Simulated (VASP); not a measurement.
# Ta2O5 (P1) in VASP: further runs

Runs on Ta2O5. Level: PBEsol. Tasks: single point.

Program: VASP 6.6.1. These are calculated values, not measurements. Logs are shortened: lines on timing, memory, paths and dates and some standing lists are left out, and cuts for length are marked.

**1. The cell of the first run**

The typed cell holds 7 atoms: a = 3.901 Å, b = 3.901 Å, c = 5.749 Å, α = 110.49°, β = 110.49°, γ = 81.18°.

**2. Single point, PBEsol (atom 5 (O) moved +0.050 Å towards its neighbour atom 1 (Ta) at 2.147 Å)**

Input file INCAR:

```
SYSTEM = Ta2O5
ALGO = Normal
EDIFF = 1E-6
ENCUT = 520
GGA = PS
ISIF = 2
ISMEAR = 0
LASPH = .True.
LCHARG = .False.
LREAL = .False.
LWAVE = .False.
NBANDS = 35
NELM = 80
PREC = Accurate
SIGMA = 0.05
```

Input file KPOINTS:

```
k-points
0
Gamma
  8 8 6
  0 0 0
```

Input file POSCAR:

```
Ta2O5
1.0
    2.9621467559     -2.5380406594      0.0166874682
    2.9621467559      2.5380406594      0.0166874682
   -2.6788125954      0.0000000000      5.0872750641
Ta O
2 5
Direct
    0.2312115468      0.1509661098      0.2922341406
    0.8490338902      0.7687884532      0.7077658594
    0.6331897694      0.2241584648      0.6514832749
    0.2412721201      0.1119475761      0.9563142977
    0.2714383671      0.7141707295      0.4951605208
    0.8880524239      0.7587278799      0.0436857023
    0.7758415352      0.3668102306      0.3485167251
```

Potentials or basis: VASP PAW PBE potentials, release 64 (Ta_pv, O).

Run with:

```console
> cat potpaw_PBE.64/Ta_pv/POTCAR potpaw_PBE.64/O/POTCAR > POTCAR
> mpirun -np 1 vasp_std > vasp.out
```

OUTCAR:

```text
SYSTEM = Ta2O5
   EDIFF = 1E-6
   ENCUT = 520
   GGA = PS
   ISIF = 2
   ISMEAR = 0
   LASPH = .True.
   LREAL = .False.
   NELM = 80
   PREC = Accurate

 ion  position               nearest neighbor table
   1  0.231  0.151  0.292-   4 1.90   7 1.93   6 1.98   3 2.06   5 2.10   7 2.28   5 2.34   2 3.07
                             2 3.32   2 3.33   2 3.33
   2  0.849  0.769  0.708-   6 1.90   3 1.93   4 1.98   7 2.06   5 2.16   3 2.28   5 2.32   1 3.07
                             1 3.32   1 3.33   1 3.33
   3  0.633  0.224  0.651-   2 1.93   1 2.06   2 2.28
   4  0.241  0.112  0.956-   1 1.90   2 1.98
   5  0.271  0.714  0.495-   1 2.10   2 2.16   2 2.32   1 2.34
   6  0.888  0.759  0.044-   2 1.90   1 1.98
   7  0.776  0.367  0.349-   1 1.93   2 2.06   1 2.28

  LATTYP: Found a base centered monoclinic cell.
 ALAT       =     5.9243875211
 B/A-ratio  =     0.8568111557
 C/A-ratio  =     0.9704749920
 COS(beta)  =    -0.4609313626

  Lattice vectors:

 A1 = (   2.9621467559,  -2.5380406594,   0.0166874682)
 A2 = (   2.9621467559,   2.5380406594,   0.0166874682)
 A3 = (  -2.6788125954,   0.0000000000,   5.0872750641)

Analysis of symmetry for initial positions (statically):
=====================================================================
 Subroutine PRICEL returns:
 Original cell was already a primitive cell.

 Routine SETGRP: Setting up the symmetry group for a
 base centered monoclinic supercell.

 Subroutine GETGRP returns: Found  1 space group operations
 (whereof  1 operations were pure point group operations)
 out of a pool of  4 trial point group operations.

The static configuration has the point symmetry C_1 .

Analysis of symmetry for dynamics (positions and initial velocities):
=====================================================================
 Subroutine PRICEL returns:
 Original cell was already a primitive cell.

 Routine SETGRP: Setting up the symmetry group for a
 base centered monoclinic supercell.

 Subroutine GETGRP returns: Found  1 space group operations
 (whereof  1 operations were pure point group operations)
 out of a pool of  4 trial point group operations.

The dynamic configuration has the point symmetry C_1 .

 Subroutine INISYM returns: Found  1 space group operations
 (whereof  1 operations are pure point group operations),
 and found     1 'primitive' translations

----------------------------------------------------------------------------------------

                                     Primitive cell

  volume of cell :      76.7197

  direct lattice vectors                    reciprocal lattice vectors
     2.962146756 -2.538040659  0.016687468     0.168297248 -0.197002360  0.088620486
     2.962146756  2.538040659  0.016687468     0.168297248  0.197002360  0.088620486
    -2.678812595  0.000000000  5.087275064    -0.001104110  0.000000000  0.195987495

  length of vectors
     3.900800208  3.900800208  5.749469932     0.273838427  0.273838427  0.195990605

  position of ions in fractional coordinates (direct lattice)
     0.231211547  0.150966110  0.292234141
     0.849033890  0.768788453  0.707765859
     0.633189769  0.224158465  0.651483275
     0.241272120  0.111947576  0.956314298
     0.271438367  0.714170729  0.495160521
     0.888052424  0.758727880  0.043685702
     0.775841535  0.366810231  0.348516725

  ion indices of the primitive-cell ions
   primitive index   ion index
                 1           1
                 2           2
                 3           3
                 4           4
                 5           5
                 6           6
                 7           7

----------------------------------------------------------------------------------------

 KPOINTS: k-points

Automatic generation of k-mesh.
 Grid dimensions read from file:
 generate k-points for:    8    8    6

 Generating k-lattice:

  Cartesian coordinates                     Fractional coordinates (reciprocal lattice)
     0.021037156 -0.024625295  0.011077561     0.125000000  0.000000000 -0.000000000
     0.021037156  0.024625295  0.011077561     0.000000000  0.125000000 -0.000000000
    -0.000184018  0.000000000  0.032664583     0.000000000  0.000000000  0.166666667

  Length of vectors
     0.034229803  0.034229803  0.032665101

  Shift w.r.t. Gamma in fractional coordinates (k-lattice)
     0.000000000  0.000000000  0.000000000

 Subroutine IBZKPT returns following result:
 ===========================================

 Found    196 irreducible k-points:

 Following reciprocal coordinates:
            Coordinates               Weight
  0.000000  0.000000  0.000000      1.000000
  0.125000  0.000000  0.000000      2.000000
 -0.000000 -0.125000  0.000000      2.000000
  0.250000  0.000000  0.000000      2.000000
 -0.000000 -0.250000  0.000000      2.000000
  0.375000  0.000000  0.000000      2.000000
[... 16 lines left out ...]
  0.375000  0.250000 -0.000000      2.000000
 -0.250000 -0.375000  0.000000      2.000000
 [... further k-points ...]
   k-points           NKPTS =    196   k-points in BZ     NKDIM =    196   number of bands    NBANDS=     35
   number of dos      NEDOS =    301   number of ions     NIONS =      7
   total plane-waves  NPLWV =  43200
   dimension x,y,z NGX =    30 NGY =   30 NGZ =   48
   dimension x,y,z NGXF=    60 NGYF=   60 NGZF=   96
   ions per type =               2   5
   NGX,Y,Z   is equivalent  to a cutoff of  12.79, 12.79, 13.88 a.u.
   NGXF,Y,Z  is equivalent  to a cutoff of  25.57, 25.57, 27.76 a.u.
 SYSTEM =  Ta2O5
   PREC   = accura    normal or accurate (medium, high low for compatibility)
   ISTART =      0    job   : 0-new  1-cont  2-samecut
   ICHARG =      2    charge: 1-file 2-atom 10-const
   ISPIN  =      1    spin polarized calculation?
   LNONCOLLINEAR =      F non collinear calculations
   LSORBIT =      F    spin-orbit coupling
   LASPH  =      T    aspherical Exc in radial PAW
   ENCUT  =  520.0 eV  38.22 Ry    6.18 a.u.   7.25  7.25 10.69*2*pi/ulx,y,z
   NELM   =     80;   NELMIN=  2; NELMDL= -5     # of ELM steps
   EDIFF  = 0.1E-05   stopping-criterion for ELM
   LREAL  =      F    real-space projection
   EDIFFG = 0.1E-04   stopping-criterion for IOM
   NSW    =      0    number of steps for IOM
   IBRION =     -1    ionic relax: 0-MD 1-quasi-New 2-CG
   NFREE  =      0    steps in history (QN), initial steepest desc. (CG)
   ISIF   =      2    stress and relaxation
   ISYM   =      2    0-nonsym 1-usesym 2-fastsym
   POTIM  = 0.5000    time-step for ionic-motion
   TEBEG  =    0.0;   TEEND  =   0.0 temperature during run
   PSTRESS=    0.0 pullay stress
   NELECT =      52.0000    total number of electrons
   NUPDOWN=      -1.0000    fix difference up-down
   EMIN   =  10.00;   EMAX   =-10.00  energy-range for DOS
   EFERMI =   0.00;   METHOD = LEGACY
   ISMEAR =     0;   SIGMA  =   0.05  broadening in eV -4-tet -1-fermi 0-gaus
   EFERMI_NEDOS =   21; number of points for ismear=-14 and -15
   IALGO  =     38    algorithm
   IMIX   =      4    mixing-type and parameters
     AMIX     =   0.40;   BMIX     =  1.00
     AMIX_MAG =   1.60;   BMIX_MAG =  1.00
  volume/ion in A,a.u.               =      10.96        73.96
  Fermi-wavevector in a.u.,A,eV,Ry     =   1.438049  2.717519 28.136643  2.067985
  Thomas-Fermi vector in A             =   2.557059
   LORBIT       =      0    0 simple, 1 ext, 2 COOP (PROOUT), +10 PAW based schemes
   GGA     = PS    functional components
   LHFCALC =     F    Hartree Fock is set to
   AEXX    =    0.0000 exact exchange contribution
   IVDW    =     0    specifies the selected vdW correction
   LEPSILON=     F    determine dielectric tensor
   LRPA    =     F    only Hartree local field effects (RPA)
 non-spin polarized calculation
 Gauss-broadening in eV      SIGMA  =   0.05
  energy-cutoff  :      520.00
  volume of cell :       76.72
 maximum number of plane-waves:      2084
 NGX is ok and might be reduce to    30
   NGX = 15   NGY = 15   NGZ = 21

 number of electron      52.0000007 magnetization

 Free energy of the ion-electron system (eV)
  ---------------------------------------------------
  ext. energy  EPLUGINS =         0.00000000
  ---------------------------------------------------
  free energy    TOTEN  =       -68.58696220 eV

  energy without entropy =      -68.58696220  energy(sigma->0) =      -68.58696220

 E-fermi :   3.5288     XC(G=0): -11.7875

 val. band max:        3.2701955556   @ k =   0.0000   0.0000   0.0000
 cond. band min:       5.6406389464   @ k =   0.0000   0.5000   0.0000
 fundamental gap:      2.3704433908
 Fermi energy:         3.5288192592

 k-point     1 :       0.0000    0.0000    0.0000
  band No.  band energies     occupation
      1     -31.6265      2.00000
      2     -31.4512      2.00000
      3     -31.3099      2.00000
      4     -31.2721      2.00000
      5     -31.2249      2.00000
      6     -31.0594      2.00000
[... 27 lines left out ...]
     34       9.6602      0.00000
     35      10.8930      0.00000

 k-point     2 :       0.1250    0.0000    0.0000
  band No.  band energies     occupation
      1     -31.6167      2.00000
      2     -31.4540      2.00000
      3     -31.3154      2.00000
      4     -31.2793      2.00000
      5     -31.2237      2.00000
      6     -31.0721      2.00000
[... 27 lines left out ...]
     34       9.7258      0.00000
     35      10.7650      0.00000

 k-point     3 :      -0.0000   -0.1250    0.0000
  band No.  band energies     occupation
      1     -31.6168      2.00000
      2     -31.4539      2.00000
      3     -31.3167      2.00000
      4     -31.2789      2.00000
      5     -31.2234      2.00000
      6     -31.0718      2.00000
[... 27 lines left out ...]
     34       9.7556      0.00000
     35      10.7334      0.00000

 k-point     4 :       0.2500    0.0000    0.0000
  band No.  band energies     occupation
      1     -31.5920      2.00000
      2     -31.4596      2.00000
      3     -31.3289      2.00000
      4     -31.2990      2.00000
      5     -31.2178      2.00000
      6     -31.1047      2.00000
[... 27 lines left out ...]
     34       9.9204      0.00000
     35      10.6633      0.00000

 k-point     5 :      -0.0000   -0.2500    0.0000
  band No.  band energies     occupation
      1     -31.5929      2.00000
      2     -31.4580      2.00000
      3     -31.3340      2.00000
      4     -31.2978      2.00000
      5     -31.2174      2.00000
      6     -31.1034      2.00000
[... 638 lines left out ...]
 k-point    22 :       0.2500    0.2500    0.0000
  band No.  band energies     occupation
      1     -31.5298      2.00000
      2     -31.4949      2.00000
      3     -31.3348      2.00000
      4     -31.3142      2.00000
      5     -31.2189      2.00000
      6     -31.1663      2.00000
[... 27 lines left out ...]
     34       9.8563      0.00000
     35      10.2738      0.00000

 k-point    23 :       0.3750    0.2500   -0.0000
  band No.  band energies     occupation
      1     -31.5390      2.00000
      2     -31.4872      2.00000
      3     -31.3520      2.00000
      4     -31.3207      2.00000
      5     -31.2536      2.00000
      6     -31.1432      2.00000
[... 27 lines left out ...]
     34       9.8036      0.00000
     35      10.4156      0.00000

 k-point    24 :      -0.2500   -0.3750    0.0000
  band No.  band energies     occupation
      1     -31.5433      2.00000
      2     -31.4806      2.00000
      3     -31.3576      2.00000
      4     -31.3207      2.00000
      5     -31.2524      2.00000
      6     -31.1420      2.00000
[... 27 lines left out ...]
     34       9.8412      0.00000
     35      10.3874      0.00000

 [... further k-points ...]
[... 5 lines left out ...]
  --------------------------------------------------------------------------------------
  -------------------------------------------------------------------------------------
  Total        0.7341649      1.0259997      0.9462658      0.0375923     -0.1986667      0.0535441
  in kB       15.3319514     21.4264907     19.7613656      0.7850608     -4.1488606      1.1181894
  external PRESSURE =      18.8399359 kB  Pullay stress =       0.0000000 kB

 VOLUME and BASIS-vectors are now :
 -----------------------------------------------------------------------------
  energy-cutoff  :      520.00
  volume of cell :       76.72
      direct lattice vectors                 reciprocal lattice vectors
     2.962146756 -2.538040659  0.016687468     0.168297248 -0.197002360  0.088620486
     2.962146756  2.538040659  0.016687468     0.168297248  0.197002360  0.088620486
    -2.678812595  0.000000000  5.087275064    -0.001104110  0.000000000  0.195987495

 POSITION                                       TOTAL-FORCE (eV/Angst)
 -----------------------------------------------------------------------------------
      0.34923     -0.20367      1.49305        -0.040132     -0.331942     -0.010475
      2.89626     -0.20367      3.62760        -0.057476     -0.134480     -0.129109
      0.79439     -1.03814      3.32858        -0.265836     -0.121388      0.000556
     -1.51550     -0.32823      4.87093         0.181385     -0.034465     -0.206437
      1.59308      1.12367      2.53547         0.577535      0.506844      0.442060
      4.76098     -0.32823      0.24972        -0.183189      0.041833     -0.012112
      2.45109     -1.03814      1.79207        -0.212286      0.073596     -0.084483
 -----------------------------------------------------------------------------------
    total drift:                               -0.000128     -0.001134      0.000012

  FREE ENERGIE OF THE ION-ELECTRON SYSTEM (eV)
  ---------------------------------------------------
  free  energy   TOTEN  =       -68.5869622005 eV

  energy  without entropy=      -68.5869622005  energy(sigma->0) =      -68.58696220
```

Wall time 13 min (1 thread of Intel Xeon 8259CL, shared host); peak memory 0.49 GiB.

What came out:

```
Free energy            : -68.5870 eV
Pressure               : 1.9 GPa
Largest force          : 0.886 eV/Å
Band gap on the k mesh : 2.37 eV (least direct gap 2.84 eV)
```

Forces on the atoms (eV/Å):
```
Ta  -0.040 -0.332 -0.010
Ta  -0.057 -0.134 -0.129
O   -0.266 -0.121  0.001
O    0.181 -0.034 -0.206
O    0.578  0.507  0.442
O   -0.183  0.042 -0.012
O   -0.212  0.074 -0.084
```

Stress tensor (GPa, compression positive):
```
 1.53  0.08  0.11
 0.08  2.14 -0.41
 0.11 -0.41  1.98
```

Caveat: the cell differs from its parent crystal (atom 5 (O) moved +0.050 Å towards its neighbour atom 1 (Ta) at 2.147 Å); the PAW data sets were made with another functional, which shifts forces and pressure a little; spin-orbit coupling is left out, which moves the levels of the heavy elements.

[end of part 1 of 2]
